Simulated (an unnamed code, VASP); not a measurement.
# ZnO (zincite): VASP beside the unnamed code, part 3 of 3

Aim: how closely do two programs agree when they are given the same cell, functional and k mesh? The cell is taken from a series of runs on this material, whose earlier steps may have relaxed, scaled, displaced or heated it; both programs get it as it stands.

VASP 6.6.1 and the unnamed code.

So far: Starting point; VASP: zone-centre phonons, LDA.

## Step 3: unnamed code: zone-centre phonons, LDA

Level of this step: the unnamed code beside VASP: Kohn-Sham DFT, plane waves, LDA (unnamed code).

The unnamed code runs on its PAW soft_1 files.

The same cell, functional (in two slightly different forms) and mesh now go to the unnamed code, which takes its cutoff from its data sets.

input.yaml

```yaml
crystal:
  lattice:
    - [3.1874548007, 0.0, 0.0]
    - [-1.5937274003, 2.7604168308, 0.0]
    - [0.0, 0.0, 5.1524026986]
  atoms:
    - { symbol: O, position: [0.6666666667, 0.3333333333, 0.3787375587] }
    - { symbol: O, position: [0.3333333333, 0.6666666667, 0.8787375587] }
    - { symbol: Zn, position: [0.3333333333, 0.6666666667, 0.5002724413] }
    - { symbol: Zn, position: [0.6666666667, 0.3333333333, 0.0002724413] }
kpoints:
  mp_grid: { grid: [15, 15, 10] }
hamiltonian:
  xc: lda
  pseudopotentials: { kind: paw, paw: { folder: soft_1 }, xc_functional: pbe }
scf:
  occupations: { method: fixed }
output:
  eigenvalues: true
phonons:
  method: dfpt
  dielectric: true
  rigid_motions: translations
  raman: true
```

Run with:

```sh
$ dft run input.yaml --threads 8 --pin off --max-ram 16384MiB --backend cpu --events-out ev --progress --plain --runs-dir out
```

Numbers of over 12 decimals in the logs are rounded to 6 here.

Output:

```text
Engine: dft, aarch64-unknown-linux-gnu
Pseudopotentials: kind: paw
Pseudopotential: O, paw, valence charge 6, recommended cutoff 420 eV (normal), soft_1/O.paw
Pseudopotential: Zn, paw, valence charge 12, recommended cutoff 420 eV (normal), soft_1/Zn.paw
Functional definition: SPW92
  exchange = slater_x
  correlation = pw_c
Crystal: 4 atoms, lattice volume = 45.334 Å³
Basis set: ecut = 420 eV, 881 PW (Γ), exchange–correlation on 48×48×72 points (8 copies of the dense FFT grid, shifted against one another)
Bands: 22, of which v1, the nominal top of the filled ones, is band 18 counted from 1 (17 counted from 0)
Symmetry: 12 space group operations
k-points: 608 of 2250 (irreducible under 2 space group operations, time reversal used)
Non-local potential: O, projectors of the file, l = 0: 2, l = 1: 2, l = 2: 1
Non-local potential: Zn, projectors of the file, l = 0: 2, l = 1: 2, l = 2: 3, l = 3: 1
PAW form: soft (Blöchl's): semilocal exchange-correlation on the pseudo side does not see the compensation charge
PAW frozen core: O, regenerated for the run's functional, and the local potential with it (the file was generated under x = pbe(κ = 0.804, μ = 0.219515), c = pbe(β = 0.066725))
PAW frozen core: Zn, regenerated for the run's functional, and the local potential with it (the file was generated under x = pbe(κ = 0.804, μ = 0.219515), c = pbe(β = 0.066725))
PAW one-centre angular grid: O, 110 points (default); XC on 64 Gauss nodes
PAW one-centre angular grid: Zn, 590 points (default); XC on 64 Gauss nodes
Initial density: superposition of atomic densities (chi_scale 0.1, normalization cell, long waves kept (reshape's long-wave potential 0.00 eV rms))
Initial wavefunctions: pseudopotential atomic-orbital guess
Functional: x = slater, c = lda
SCF iter   1: F=—  HF=-7604.900342 eV  |F-HF|=—  |Δ(HF+E_count)|=         —  Δρ=1.10e-1  dr2=2.96e0  ethr=3.10e-3  ⟨swp⟩=4.5  Hψ=63306  notcnv=0  defer=1117
preconditioner: auto → Resta (q_TF=auto, 2.625 Å⁻¹)  ε∞=6.5  [insulator: Δε(μ)=1.303 eV  Ē_g=14.138 eV  n_scr=22 (ndim 8)  ℏωp=33.1 eV  f_vac=0.000  ε∞_Penn≈6.5]
SCF iter   2: F=—  HF=-7604.079826 eV  |F-HF|=—  |Δ(HF+E_count)|=   8.21e-1  Δρ=2.22e-2  dr2=2.03e-1  ethr=3.10e-3  ⟨swp⟩=2.4  Hψ=30485  notcnv=0  defer=617
SCF iter   3: F=—  HF=-7603.968712 eV  |F-HF|=—  |Δ(HF+E_count)|=   1.11e-1  Δρ=1.81e-2  dr2=1.24e-1  ethr=5.64e-4  ⟨swp⟩=2.0  Hψ=29209  notcnv=0  defer=1191
SCF iter   4: F=—  HF=-7603.950139 eV  |F-HF|=—  |Δ(HF+E_count)|=   1.86e-2  Δρ=7.75e-3  dr2=1.21e-2  ethr=3.45e-4  ⟨swp⟩=2.0  Hψ=24327  notcnv=0  defer=1209
SCF iter   5: F=—  HF=-7603.956501 eV  |F-HF|=—  |Δ(HF+E_count)|=   6.36e-3  Δρ=3.04e-3  dr2=3.56e-3  ethr=3.36e-5  ⟨swp⟩=2.0  Hψ=29187  notcnv=0  defer=1212
SCF iter   6: F=—  HF=-7603.955465 eV  |F-HF|=—  |Δ(HF+E_count)|=   1.04e-3  Δρ=1.17e-3  dr2=3.24e-4  ethr=9.89e-6  ⟨swp⟩=2.3  Hψ=24614  notcnv=0  defer=1212
SCF iter   7: F=—  HF=-7603.955565 eV  |F-HF|=—  |Δ(HF+E_count)|=   1.00e-4  Δρ=2.63e-4  dr2=1.76e-5  ethr=9.01e-7  ⟨swp⟩=2.0  Hψ=23822  notcnv=0  defer=1191
SCF iter   8: F=—  HF=-7603.955568 eV  |F-HF|=—  |Δ(HF+E_count)|=   3.32e-6  Δρ=3.25e-5  dr2=5.50e-7  ethr=4.90e-8  ⟨swp⟩=2.0  Hψ=21227  notcnv=0
SCF iter   9: F=—  HF=-7603.955568 eV  |F-HF|=—  |Δ(HF+E_count)|=   1.85e-7  Δρ=7.84e-6  dr2=1.98e-8  ethr=1.53e-9  ⟨swp⟩=2.5  Hψ=24375  notcnv=0
SCF iter  10: F=—  HF=-7603.955568 eV  |F-HF|=—  |Δ(HF+E_count)|=  2.02e-10  Δρ=8.29e-7  dr2=3.73e-10  ethr=5.51e-11  ⟨swp⟩=2.8  Hψ=24129  notcnv=0
SCF iter  11: F=-7603.955568 eV  HF=-7603.955568 eV  |F-HF|=0.00e0  |Δ(HF+E_count)|=  1.27e-11  Δρ=1.42e-7  dr2=7.91e-12  ethr=1.00e-12  ⟨swp⟩=7.3  Hψ=81471  notcnv=0
SCF 1 converged in 11 iterations: F = -7603.955568 eV  dr2 = 7.91e-12
  greatest PAW one-centre occupation: 0.988 electrons in one spin orbital (limit 2), on the Zn atom at site 3 (counted from 0), in its partial waves of l = 2
NSCF: frozen V_eff on 4 k-points
DFPT response loops at Γ: preconditioner auto → Resta (q_TF=auto, 2.625 Å⁻¹)  ε∞=8.7 (no band partly filled); β = 1.00, the filter's whole step (`scf.mixing.beta` (0.50) is not read by the response loops at its default; to damp them type it under 1.00, their step now; it binds the ground state too); Broyden in place of MSR1
── the response to a field inside a basis, on 16×16×10 k-points: an SCF that follows is theirs, and a resumed run solves both again ──
Bands: 19, of which v1, the nominal top of the filled ones, is band 18 counted from 1 (17 counted from 0)
k-points: 360
Initial density: handed on by an earlier stage of this run
Initial wavefunctions: pseudopotential atomic-orbital guess (no wavefunctions were taken with the density)
Eigensolver: Dense (360 Hₖ)
SCF iter   1: F=—  HF=-7603.957393 eV  |F-HF|=—  |Δ(HF+E_count)|=         —  Δρ=6.10e-4  dr2=2.80e-5  ethr=1.00e-1
preconditioner: auto → Resta (q_TF=auto, 2.625 Å⁻¹)  ε∞=11.0  [insulator: Δε(μ)=0.830 eV  Ē_g=10.487 eV  n_scr=22 (ndim 8)  ℏωp=33.1 eV  f_vac=0.025  ε∞_Penn≈11.0]
SCF iter   2: F=—  HF=-7603.957386 eV  |F-HF|=—  |Δ(HF+E_count)|=   6.55e-6  Δρ=3.49e-4  dr2=1.83e-5  ethr=7.79e-8
SCF iter   3: F=—  HF=-7603.957384 eV  |F-HF|=—  |Δ(HF+E_count)|=   2.51e-6  Δρ=1.09e-4  dr2=1.00e-6  ethr=5.09e-8
[...]
SCF converged after 11 iterations
Free energy (F): -7603.955568 eV
Harris-Foulkes:  -7603.955568 eV  (|F-HF|=0.00e0)
Internal energy: -7603.955568 eV  (E = F + TS)
E sigma→0 (E₀):  -7603.955568 eV
Fermi energy:    7.486635 eV
--- Per-component energies (eV) ---
  E_band       = 67.929651
  E_kinetic    = 631.683804
  E_local      = -4370.343646  (includes V_loc(G=0)·N_el)
  E_nonlocal   = 1763.218218
  E_hartree    = 1633.778904
  E_xc         = -295.642810
  E_vxc        = -283.483853  (∫ρ·V_xc dr)
  E_paw        = -3958.604349  (= ΣΔE_a)
  E_vpaw       = -940.703926  (= ΣTr[D̂ρ^β])
  E_aug_tail   = 0.001150  (compensation charges beyond the density's cutoff)
  E_ewald      = -3011.354969
  E_core_change = 3.308130  (= ΣΔE_core)
  E_smearing   = -0.000000  (= −TS)
  E_closure    = -0.000000  (closes the sum)
  Σ components = -7603.955568   (vs F -7603.955568, Δ=0.00e0)
--- Band table (eV; the first three rows and the last of 608) ---
  k-point 0: bands = [... 14 lower, 6.6269, 7.3793, 7.4866, 7.4866, 8.2808, 12.7706, 15.6759, 20.4732]
  k-point 1: bands = [... 14 lower, 6.6479, 7.1180, 7.4661, 7.4661, 8.5741, 12.6802, 15.7540, 20.4729]
  k-point 2: bands = [... 14 lower, 6.7096, 6.7096, 7.4058, 7.4058, 9.1210, 12.4229, 15.9828, 20.2419]
  k-point 607: bands = [... 14 lower, 4.6284, 4.6966, 6.1869, 6.3240, 13.0253, 14.9713, 16.0467, 16.2633]
--- Phonons (Γ-DFPT): 4 representative perturbations + reference, on 608 of 2250 k-points (Σ response iterations 14) ---
  k mesh reduced under 2 symmetry operations, with k and −k counted as one. Each operation leaves every solved perturbation unchanged. A smaller set is not considered because the run solves the response to a homogeneous field
  ASR residual: 9.859e-5 → 0.000e0 eV/Å²; symmetrization residual: 4.261e-6 eV/Å²
  ASR residual per site (eV/Å²): 9.86e-5 9.86e-5 5.94e-5 5.94e-5
  Γ frequencies (cm⁻¹): 0.00 0.00 0.00 90.01 90.01 260.89 389.96 408.57 408.57 441.24 441.24 552.88
  ε∞ (high-frequency dielectric tensor):
        5.065924     0.000000     0.000000
        0.000000     5.065924     0.000000
       -0.000000     0.000000     5.118824
  ε⁰ (static dielectric tensor: ions relaxed, cell fixed):
        9.436247     0.000000    -0.000000
        0.000000     9.436247     0.000000
       -0.000000     0.000000    10.182366
  ε⁰ − ε∞ (ionic part):
        4.370323    -0.000000    -0.000000
       -0.000000     4.370323     0.000000
       -0.000000     0.000000     5.063543
  softest optical mode at Γ: 90.01 cm⁻¹; the repairs (sum rule, projections) moved no ω² at Γ by more than (1.60 cm⁻¹)²
  Born effective charges Z* (e; rows j = field, columns β = displacement):
    site 0:
        -2.07838    0.00000   -0.00000
         0.00000   -2.07838   -0.00000
         0.00000    0.00000   -2.13527
    site 1:
        -2.07838    0.00000   -0.00000
         0.00000   -2.07838    0.00000
        -0.00000   -0.00000   -2.13527
    site 2:
         2.07838   -0.00000   -0.00000
        -0.00000    2.07838   -0.00000
        -0.00000   -0.00000    2.13527
    site 3:
         2.07838   -0.00000    0.00000
        -0.00000    2.07838    0.00000
         0.00000    0.00000    2.13527
  Z* charge neutrality: 1.355e-3 e pre-enforcement
  solved inside a basis spanned on kpoints, on 16×16×10 k-points transformed towards the longest dipole: ε∞ is read to err by 2.0e-2, Z* by 2.0e-2 e (field_mesh: kpoints solves on kpoints); Z* is corrected for what the basis lacks
  Raman tensors (in the event stream and the table raman_tensors.tsv): an entry may err by 3.9e-3 Å², one of the second-order susceptibility by 2.3e-1 pm/V (basis, points and sum rule); their sum over the sites missed zero by 6.180e-5 Å² ahead of its enforcement
  optical modes at Γ without the LO–TO term, one row a degenerate level:
      ω (cm⁻¹)  modes    IR ((D/Å)²/amu)  static Raman (Å⁴/amu)  depolarisation
         90.01      2             0.0000                 2.1765           0.750
        260.89      1             0.0000                 0.0000               —
        389.96      1            16.3671                 7.1142           0.133
        408.57      2            31.0132                 0.5633           0.750
        441.24      2             0.0000                 3.8437           0.750
        552.88      1             0.0000                 0.0000               —
  optical modes at Γ + LO–TO along q̂ = [1.0000, 0.0000, 0.0000]:
      ω (cm⁻¹)  modes    IR ((D/Å)²/amu)  static Raman (Å⁴/amu)  depolarisation
         90.01      2             0.0000                 2.1765           0.750
        260.89      1             0.0000                 0.0000               —
        389.96      1            16.3671                 7.1142           0.133
        408.57      1            15.5066                 0.2817           0.750
        441.24      2             0.0000                 3.8437           0.750
        552.88      1             0.0000                 0.0000               —
        557.62      1            15.5066               122.1748           0.750
  optical modes at Γ + LO–TO along q̂ = [0.0000, 1.0000, 0.0000]:
      ω (cm⁻¹)  modes    IR ((D/Å)²/amu)  static Raman (Å⁴/amu)  depolarisation
         90.01      2             0.0000                 2.1765           0.750
        260.89      1             0.0000                 0.0000               —
        389.96      1            16.3671                 7.1142           0.133
        408.57      1            15.5066                 0.2817           0.750
        441.24      2             0.0000                 3.8437           0.750
        552.88      1             0.0000                 0.0000               —
        557.62      1            15.5066               122.1748           0.750
  optical modes at Γ + LO–TO along q̂ = [0.0000, 0.0000, 1.0000]:
      ω (cm⁻¹)  modes    IR ((D/Å)²/amu)  static Raman (Å⁴/amu)  depolarisation
         90.01      2             0.0000                 2.1765           0.750
        260.89      1             0.0000                 0.0000               —
        408.57      2            31.0132                 0.5633           0.750
        441.24      2             0.0000                 3.8437           0.750
        550.00      1            16.3671               422.9232           0.728
        552.88      1             0.0000                 0.0000               —
```

Elapsed: 8.3 min, on 8 threads of Arm Neoverse V1, shared host; peak memory 4.4 GiB.

The column dr2 measures how far the density is from self-consistency, as an energy; F and HF (Harris–Foulkes) agree once it is small.

## Step 4: Differences

Known differences besides the potentials themselves: the two LDA forms differ slightly; fixed occupations in the unnamed code, narrow Gaussian smearing in VASP; VASP's response is taken on the typed mesh, the unnamed code refines its own for the field response alone; the cutoff is 420 eV in the unnamed code and 600 eV in VASP; VASP's log shows a relativistic correction to its local exchange, the unnamed code's none; VASP's log repeats an internal error in its field response. Total energies have different zeros and are not compared.

Both answers:

```csv
quantity,unnamed code,VASP,difference
ε∞ xx,5.07,5.06,+0.03 %
ε∞ yy,5.07,5.06,+0.03 %
ε∞ zz,5.12,5.07,+0.91 %
Born charge of O1 (mean of the diagonal) (e),-2.10,-2.09,-0.01
Born charge of Zn3 (mean of the diagonal) (e),2.10,2.09,+0.01
optical mode 1 to 2 (cm⁻¹),90.0,88.1,+2.12 %
optical mode 3 (cm⁻¹),260.9,263.8,-1.09 %
optical mode 4 (cm⁻¹),390.0,401.0,-2.75 %
optical mode 5 to 6 (cm⁻¹),408.6,419.5,-2.61 %
optical mode 7 to 8 (cm⁻¹),441.2,452.9,-2.58 %
optical mode 9 (cm⁻¹),552.9,560.8,-1.40 %
```

Modes are paired by rising frequency, not by their patterns, so a pair may set unlike modes beside each other; they are those without the splitting of longitudinal modes.

## Step 5: What came out

- r.m.s. difference of the optical zone-centre modes, each program's sorted by frequency (zone-centre phonons, LDA): 8.9 cm⁻¹
- difference in optical mode 4 (zone-centre phonons, LDA): -2.7 %

The r.m.s. difference of the optical zone-centre modes, each program's sorted by frequency is 8.9 cm⁻¹ (zone-centre phonons, LDA). Among the rows given in per cent, the largest difference of the zone-centre phonons, LDA pair is in optical mode 4, -2.7 %. Such differences can come from data sets, numerical settings and the points named under the comparisons, not from the functional's error against experiment.

[Lines on the potential files, build, host, timing and source positions are cut from VASP's logs without a mark.]

[Logs are printed without paths, hosts, clocks, repeated set-up lines and the standing remarks that a program may print on its own settings, such as how far it seeks lower states.]

[Hosts, paths, dates, database ids (printed as entryN), source tags and the programs' standing remarks are cut or masked in the printed files.]

[VASP runs that did not converge can be left out without a line of their own.]
